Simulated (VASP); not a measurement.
# GaPPt5 (P4/mmm) in VASP: further runs, part 3 of 3

VASP 6.6.1. The steps go on from the part before.

## 4. Single point, PBEsol (13.98 Å³/atom)

This run uses another cell than the first one, of 13.98 Å³/atom.

File INCAR:

```
  PREC = Accurate
  ENCUT = 520
  EDIFF = 1E-7
  ISMEAR = 0
  SIGMA = 0.1
  LREAL = F
  LASPH = T
  NELM = 80
  ALGO = Normal
  ISIF = 2
  LWAVE = F
  LCHARG = F
  GGA = PS
  NBANDS = 43
```

File KPOINTS:

```
Automatic mesh
0
Gamma
  10 10 6
```

File POSCAR:

```
GaPPt5
1.0
    3.8215641980      0.0000000000      0.0000000000
    0.0000000000      3.8215641980      0.0000000000
    0.0000000000      0.0000000000      6.6993398898
Ga P Pt
1 1 5
Direct
    0.5000000000      0.5000000000      0.0000000000
    0.0000000000      0.0000000000      0.5000000000
    0.0000000000      0.5000000000      0.2899720385
    0.0000000000      0.5000000000      0.7100279615
    0.5000000000      0.0000000000      0.2899720385
    0.5000000000      0.0000000000      0.7100279615
    0.0000000000      0.0000000000      0.0000000000
```

Potentials or basis: VASP PAW PBE potentials, release 64 (Ga_d, P, Pt).

Started as:

```console
$ cat potpaw_PBE.64/Ga_d/POTCAR potpaw_PBE.64/P/POTCAR potpaw_PBE.64/Pt/POTCAR > POTCAR
$ mpirun -np 1 vasp_std > vasp.out
```

OUTCAR:

```text
PREC = Accurate
   ENCUT = 520
   EDIFF = 1E-7
   ISMEAR = 0
   LREAL = F
   LASPH = T
   NELM = 80
   ISIF = 2
   GGA = PS

 ion  position               nearest neighbor table
   1  0.500  0.500  0.000-   7 2.70   7 2.70   7 2.70   7 2.70   3 2.72   5 2.72   6 2.72   4 2.72
                             3 2.72   4 2.72   5 2.72   6 2.72
   2  0.000  0.000  0.500-   3 2.37   4 2.37   5 2.37   6 2.37   3 2.37   4 2.37   5 2.37   6 2.37

   3  0.000  0.500  0.290-   2 2.37   2 2.37   5 2.70   5 2.70   5 2.70   5 2.70   7 2.72   1 2.72
                             1 2.72   7 2.72   4 2.81
   4  0.000  0.500  0.710-   2 2.37   2 2.37   6 2.70   6 2.70   6 2.70   6 2.70   7 2.72   1 2.72
                             1 2.72   7 2.72   3 2.81
   5  0.500  0.000  0.290-   2 2.37   2 2.37   3 2.70   3 2.70   3 2.70   3 2.70   7 2.72   1 2.72
                             7 2.72   1 2.72   6 2.81
   6  0.500  0.000  0.710-   2 2.37   2 2.37   4 2.70   4 2.70   4 2.70   4 2.70   7 2.72   1 2.72
                             7 2.72   1 2.72   5 2.81
   7  0.000  0.000  0.000-   1 2.70   1 2.70   1 2.70   1 2.70   6 2.72   3 2.72   3 2.72   4 2.72
                             4 2.72   5 2.72   6 2.72   5 2.72

  LATTYP: Found a simple tetragonal cell.
 ALAT       =     3.8215641980
 C/A-ratio  =     1.7530360718

  Lattice vectors:

 A1 = (   3.8215641980,   0.0000000000,   0.0000000000)
 A2 = (   0.0000000000,   3.8215641980,   0.0000000000)
 A3 = (   0.0000000000,   0.0000000000,   6.6993398898)

Analysis of symmetry for initial positions (statically):
=====================================================================
 Subroutine PRICEL returns:
 Original cell was already a primitive cell.

 Routine SETGRP: Setting up the symmetry group for a
 simple tetragonal supercell.

 Subroutine GETGRP returns: Found 16 space group operations
 (whereof 16 operations were pure point group operations)
 out of a pool of 16 trial point group operations.

The static configuration has the point symmetry D_4h.

Analysis of symmetry for dynamics (positions and initial velocities):
[... 147 lines left out ...]
   LHFCALC =     F    Hartree Fock is set to
   AEXX    =    0.0000 exact exchange contribution
   IVDW    =     0    specifies the selected vdW correction
   LEPSILON=     F    determine dielectric tensor
   LRPA    =     F    only Hartree local field effects (RPA)
 non-spin polarized calculation
 Gauss-broadening in eV      SIGMA  =   0.10
  energy-cutoff  :      520.00
  volume of cell :       97.84
 maximum number of plane-waves:      2660
   NGX = 15   NGY = 15   NGZ = 25

 number of electron      68.0000007 magnetization

 Free energy of the ion-electron system (eV)
  ---------------------------------------------------
  ext. energy  EPLUGINS =         0.00000000
  ---------------------------------------------------
  free energy    TOTEN  =       -47.00056373 eV

  energy without entropy =      -46.99642930  energy(sigma->0) =      -46.99849651

 E-fermi :  11.9640     XC(G=0): -13.4654

 val. band max:       11.9134624626   @ k =   0.1000   0.0000   0.0000
 cond. band min:      11.9728814344   @ k =   0.5000   0.3000   0.1667
 fundamental gap:      0.0594189718
 Fermi energy:        11.9639516201

 k-point     1 :       0.0000    0.0000    0.0000
  band No.  band energies     occupation
      1      -3.4000      2.00000
      2      -3.3903      2.00000
      3      -3.3776      2.00000
      4      -3.3685      2.00000
      5      -3.3685      2.00000
      6      -2.7713      2.00000
[... 1093 lines left out ...]
     42      18.1673      0.00000
     43      18.8089      0.00000

 [... further k-points ...]

------------------------ aborting loop because EDIFF is reached ----------------------------------------

  FORCE on cell =-STRESS in cart. coord.  units (eV):
  Direction    XX          YY          ZZ          XY          YZ          ZX
  --------------------------------------------------------------------------------------
  -------------------------------------------------------------------------------------
  Total       10.9132937     10.9132937     10.9385342      0.0000000      0.0000000     -0.0000000
  in kB      178.7113326    178.7113326    179.1246604      0.0000000      0.0000000     -0.0000000
  external PRESSURE =     178.8491086 kB  Pullay stress =       0.0000000 kB

 VOLUME and BASIS-vectors are now :
 -----------------------------------------------------------------------------
  energy-cutoff  :      520.00
  volume of cell :       97.84
      direct lattice vectors                 reciprocal lattice vectors
     3.821564198  0.000000000  0.000000000     0.261672956  0.000000000  0.000000000
     0.000000000  3.821564198  0.000000000     0.000000000  0.261672956  0.000000000
     0.000000000  0.000000000  6.699339890     0.000000000  0.000000000  0.149268438

 POSITION                                       TOTAL-FORCE (eV/Angst)
 -----------------------------------------------------------------------------------
      1.91078      1.91078      0.00000         0.000000     -0.000000     -0.000000
      0.00000      0.00000      3.34967         0.000000     -0.000000     -0.000000
      0.00000      1.91078      1.94262         0.000000      0.000000     -0.020282
      0.00000      1.91078      4.75672        -0.000000      0.000000      0.020282
      1.91078      0.00000      1.94262         0.000000     -0.000000     -0.020282
      1.91078      0.00000      4.75672        -0.000000      0.000000      0.020282
      0.00000      0.00000      0.00000         0.000000     -0.000000     -0.000000
 -----------------------------------------------------------------------------------
    total drift:                                0.000000      0.000000      0.000000

  FREE ENERGIE OF THE ION-ELECTRON SYSTEM (eV)
  ---------------------------------------------------
  free  energy   TOTEN  =       -47.0005637267 eV

  energy  without entropy=      -46.9964293013  energy(sigma->0) =      -46.99849651
```

OSZICAR:

```text
N       E                     dE             d eps       ncg     rms          rms(c)
DAV:   1     0.628933491911E+03    0.62893E+03   -0.31912E+04  7955   0.206E+03
DAV:   2     0.267188672389E+02   -0.60221E+03   -0.56855E+03  7835   0.545E+02
DAV:   3    -0.462600960396E+02   -0.72979E+02   -0.69304E+02  8195   0.140E+02
DAV:   4    -0.493541775468E+02   -0.30941E+01   -0.30592E+01  8348   0.307E+01
DAV:   5    -0.494413578738E+02   -0.87180E-01   -0.87003E-01  9307   0.491E+00    0.351E+01
DAV:   6    -0.472909093743E+02    0.21504E+01   -0.65546E+00  7954   0.147E+01    0.175E+01
DAV:   7    -0.471176225978E+02    0.17329E+00   -0.10886E+00  8942   0.931E+00    0.649E+00
DAV:   8    -0.470225530293E+02    0.95070E-01   -0.60689E-01  7767   0.665E+00    0.244E+00
DAV:   9    -0.470010424188E+02    0.21511E-01   -0.78277E-02  7887   0.217E+00    0.438E-01
DAV:  10    -0.470005949550E+02    0.44746E-03   -0.69888E-03 10025   0.601E-01    0.231E-01
DAV:  11    -0.470005997375E+02   -0.47825E-05   -0.10831E-03  8149   0.231E-01    0.656E-02
DAV:  12    -0.470005653381E+02    0.34399E-04   -0.18099E-04  8524   0.122E-01    0.215E-02
DAV:  13    -0.470005641325E+02    0.12057E-05   -0.11765E-05 10031   0.257E-02    0.548E-03
DAV:  14    -0.470005637400E+02    0.39247E-06   -0.10341E-06  8642   0.715E-03    0.262E-03
DAV:  15    -0.470005637267E+02    0.13262E-07   -0.13690E-07  4556   0.243E-03
   1 F= -.47000564E+02 E0= -.46998497E+02  d E =-.413443E-02
```

stdout:

```text
POSCAR found type information on POSCAR GaP Pt
 POSCAR found :  3 types and       7 ions
 scaLAPACK will be used
 -----------------------------------------------------------------------------
|                                                                             |
|                                                                             |
|     You enforced a specific xc type in the INCAR file but a different       |
|     I HOPE YOU KNOW WHAT YOU ARE DOING!                                     |
|                                                                             |
 -----------------------------------------------------------------------------

 LDA part: xc-table for (Slater+PW92), standard interpolation
 POSCAR, INCAR and KPOINTS ok, starting setup
 FFT: planning ... GRIDC
 FFT: planning ... GRID_SOFT
 FFT: planning ... GRID
 WAVECAR not read
 entering main loop
```

It took 10 min on 1 thread of AMD EPYC 7R43 (Zen 3), shared host; peak memory 0.37 GiB.

What came out:

- Free energy: -47.0006 eV
- Pressure: 17.9 GPa
- Largest force: 0.020 eV/Å
- Band gap on the k mesh: zero (bands 34 and 35 overlap by 1.23 eV)

Forces on the atoms (eV/Å):
```
Ga   0.000  0.000  0.000
P    0.000  0.000  0.000
Pt   0.000  0.000 -0.020
Pt   0.000  0.000  0.020
Pt   0.000  0.000 -0.020
Pt   0.000  0.000  0.020
Pt   0.000  0.000  0.000
```

Caveat: the cell stands under pressure; the PAW data sets were made with another functional, which shifts forces and pressure a little; spin-orbit coupling is left out, which moves the levels of the heavy elements.

## 5. Single point, PBEsol (14.42 Å³/atom)

This run uses another cell than the first one, of 14.42 Å³/atom.

File INCAR:

```
ALGO = Normal
EDIFF = 1E-6
ENCUT = 520
GGA = PS
ISIF = 2
ISMEAR = 0
LASPH = True
LCHARG = True
LELF = True
LREAL = False
LVHAR = True
LWAVE = False
NBANDS = 43
NELM = 100
PREC = Accurate
SIGMA = 0.1
```

File KPOINTS:

```
k-points
0
Gamma
  10 10 6
```

File POSCAR:

```
GaPPt5
1.0
    3.8608169244      0.0000000000      0.0000000000
    0.0000000000      3.8608169244      0.0000000000
    0.0000000000      0.0000000000      6.7732919497
Ga P Pt
1 1 5
Direct
    0.5000000000      0.5000000000      0.0000000000
    0.0000000000      0.0000000000      0.5000000000
    0.0000000000      0.5000000000      0.2901060875
    0.0000000000      0.5000000000      0.7098939125
    0.5000000000      0.0000000000      0.2901060875
    0.5000000000      0.0000000000      0.7098939125
    0.0000000000      0.0000000000      0.0000000000
```

Potentials or basis: VASP PAW PBE potentials, release 64 (Ga_d, P, Pt).

Started as:

```console
$ cat potpaw_PBE.64/Ga_d/POTCAR potpaw_PBE.64/P/POTCAR potpaw_PBE.64/Pt/POTCAR > POTCAR
$ mpirun -np 1 vasp_std > vasp.out
```

OUTCAR:

```text
EDIFF = 1E-6
   ENCUT = 520
   GGA = PS
   ISIF = 2
   ISMEAR = 0
   LASPH = True
   LREAL = False
   NELM = 100
   PREC = Accurate

 ion  position               nearest neighbor table
   1  0.500  0.500  0.000-   7 2.73   7 2.73   7 2.73   7 2.73   3 2.75   5 2.75   6 2.75   4 2.75
                             3 2.75   4 2.75   5 2.75   6 2.75
   2  0.000  0.000  0.500-   3 2.40   4 2.40   5 2.40   6 2.40   3 2.40   4 2.40   5 2.40   6 2.40

   3  0.000  0.500  0.290-   2 2.40   2 2.40   5 2.73   5 2.73   5 2.73   5 2.73   7 2.75   1 2.75
[... 1323 lines left out ...]
  -------------------------------------------------------------------------------------
  Total        5.0859240      5.0859240      5.1433211      0.0000000      0.0000000      0.0000000
  in kB       80.7090508     80.7090508     81.6198903      0.0000000      0.0000000      0.0000000
  external PRESSURE =      81.0126640 kB  Pullay stress =       0.0000000 kB

 VOLUME and BASIS-vectors are now :
 -----------------------------------------------------------------------------
  energy-cutoff  :      520.00
  volume of cell :      100.96
      direct lattice vectors                 reciprocal lattice vectors
     3.860816924  0.000000000  0.000000000     0.259012541  0.000000000  0.000000000
     0.000000000  3.860816924  0.000000000     0.000000000  0.259012541  0.000000000
     0.000000000  0.000000000  6.773291950     0.000000000  0.000000000  0.147638697

 POSITION                                       TOTAL-FORCE (eV/Angst)
 -----------------------------------------------------------------------------------
      1.93041      1.93041      0.00000         0.000000      0.000000     -0.000000
      0.00000      0.00000      3.38665         0.000000      0.000000     -0.000000
      0.00000      1.93041      1.96497         0.000000     -0.000000     -0.020504
      0.00000      1.93041      4.80832        -0.000000     -0.000000      0.020504
      1.93041      0.00000      1.96497        -0.000000     -0.000000     -0.020504
      1.93041      0.00000      4.80832         0.000000     -0.000000      0.020504
      0.00000      0.00000      0.00000         0.000000      0.000000     -0.000000
 -----------------------------------------------------------------------------------
    total drift:                                0.000000      0.000000     -0.000000

  FREE ENERGIE OF THE ION-ELECTRON SYSTEM (eV)
  ---------------------------------------------------
  free  energy   TOTEN  =       -47.2529854095 eV

  energy  without entropy=      -47.2486992563  energy(sigma->0) =      -47.25084233
```

Wall time 9.1 min (1 thread of AMD EPYC 7R43 (Zen 3), shared host); peak memory 0.4 GiB.

Results:

| Item | Value |
| --- | --- |
| Free energy | -47.2530 eV |
| Pressure | 8.1 GPa |
| Largest force | 0.021 eV/Å |
| Band gap on the k mesh | zero (bands 34 and 35 overlap by 1.16 eV) |

Forces in eV/Å, atoms in the order of the input:
```
Ga   0.000  0.000  0.000
P    0.000  0.000  0.000
Pt   0.000  0.000 -0.021
Pt   0.000  0.000  0.021
Pt   0.000  0.000 -0.021
Pt   0.000  0.000  0.021
Pt   0.000  0.000  0.000
```

Caveat: the cell stands under pressure; the PAW data sets were made with another functional, which shifts forces and pressure a little; spin-orbit coupling is left out, which moves the levels of the heavy elements.

## 6. The runs side by side

```tsv
cell	gap on the mesh (eV)	pressure (GPa)	largest force (eV/Å)
a = 3.740, b = 3.740, c = 6.549 Å, 7 atoms, atomic positions A	none	43.8	0.04
a = 3.782, b = 3.782, c = 6.622 Å, 7 atoms, atomic positions A	none	29.7	0.03
a = 3.822, b = 3.822, c = 6.699 Å, 7 atoms, atomic positions A	none	17.9	0.02
a = 3.861, b = 3.861, c = 6.773 Å, 7 atoms, atomic positions B	none	8.1	0.02
```

Alike in all rows: task single point; level PBEsol; potentials or basis VASP PAW PBE potentials, release 64 (Ga_d, P, Pt); no spin polarisation; k mesh 10 × 10 × 6; cutoff (eV) 520; smearing gaussian 0.1 eV.

Caveats: the cell stands under pressure; the PAW data sets were made with another functional, which shifts forces and pressure a little; spin-orbit coupling is left out, which moves the levels of the heavy elements.

Absolute energies hang on the potentials; compare differences alone.

The gap in the log of VASP goes by the Fermi energy; the results here count the filled bands.